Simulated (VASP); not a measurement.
Set up this calculation in VASP 6.6.1, as an ASE script.

| Item | Value |
| --- | --- |
| Task | equation of state |
| Functional | PBE |
| Dispersion | D3 |
| Potentials or basis | VASP PAW PBE potentials, release 64 (Cl, Cs_sv, Ge_d) |
| Cutoff | 520 eV |
| k mesh | 5 × 5 × 5 |
| Occupations | tetrahedron |
| Spin | no spin polarisation |
| Further INCAR settings | ALGO = Fast; EDIFF = 1.00e-06 |

Crystal: CsGeCl3.

```
Cl Cs Ge
1.0
     3.84682    2.22096    3.17830
    -3.84682    2.22096    3.17830
     0.00000   -4.44192    3.17830
Cl Cs Ge
3 1 1
Direct
  0.49671 0.49671 0.94864
  0.49671 0.94864 0.49671
  0.94864 0.49671 0.49671
  0.99840 0.99840 0.99840
  0.51553 0.51553 0.51553
```

The cell comes from a database or a generator and needn't be the stable form of this composition.

One way to write it, as run:

run.py

```python
from ase.calculators.vasp import Vasp
from ase.eos import EquationOfState
from ase.io import Trajectory
from ase.spacegroup import crystal
from ase.units import GPa

atoms = crystal(
    ['Cs', 'Ge', 'Cl'],
    basis=[[0.3333333333, 0.6666666667, 0.6650700167], [0.3333333333, 0.6666666667, 0.1821998167], [0.634617, 0.8173085, 0.31402117]],
    spacegroup=160,
    setting=1,
    cellpar=[7.69363278, 7.69363278, 9.5349016, 90.0, 90.0, 120.0],
    primitive_cell=True,
)
calc = Vasp(
    directory='calc',
    xc='pbe',
    pp='PBE',
    setups='recommended',
    prec='Accurate',
    encut=520,
    ediff=1e-06,
    ismear=-5,
    sigma=0.05,
    lreal=False,
    lasph=True,
    nelm=100,
    algo='Fast',
    isif=2,
    lwave=False,
    lcharg=False,
    ivdw=11,
    kpts=[5, 5, 5],
    gamma=True,
)
atoms.calc = calc
cell = atoms.cell.copy()
volumes, energies = [], []
traj = Trajectory('eos.traj', 'w')
for x in [0.94, 0.96, 0.98, 1.0, 1.02, 1.04, 1.06]:
    atoms.set_cell(cell * x ** (1 / 3), scale_atoms=True)
    volumes.append(atoms.get_volume())
    energies.append(atoms.get_potential_energy())
    traj.write(atoms)
    print(f'{x:5.2f} {volumes[-1]:12.5f} {energies[-1]:14.6f}')

v0, e0, B = EquationOfState(volumes, energies, eos='sj').fit()
print(f'V0 = {v0:.4f} A^3, E0 = {e0:.6f} eV, B = {B / GPa:.2f} GPa')
```

Potentials or basis: VASP PAW PBE potentials, release 64 (Cl, Cs_sv, Ge_d).

Run with:

```bash
$ python run.py
```

It gave:

```yaml
Equilibrium_volume: 33.29 Å³/atom
Bulk_modulus_at_fixed_shape_and_positions: 26 GPa
Pressure_derivative_of_the_bulk_modulus: 4.0
```

Caveat: the cell was scaled at fixed shape and fractional positions, which overstates the stiffness of a crystal with free parameters, most of all of layers and chains.

Wall time 8.1 min on 1 thread of Intel(R) Xeon(R) Platinum 8488C (Sapphire Rapids) (shared host), peak memory 0.31 GiB.
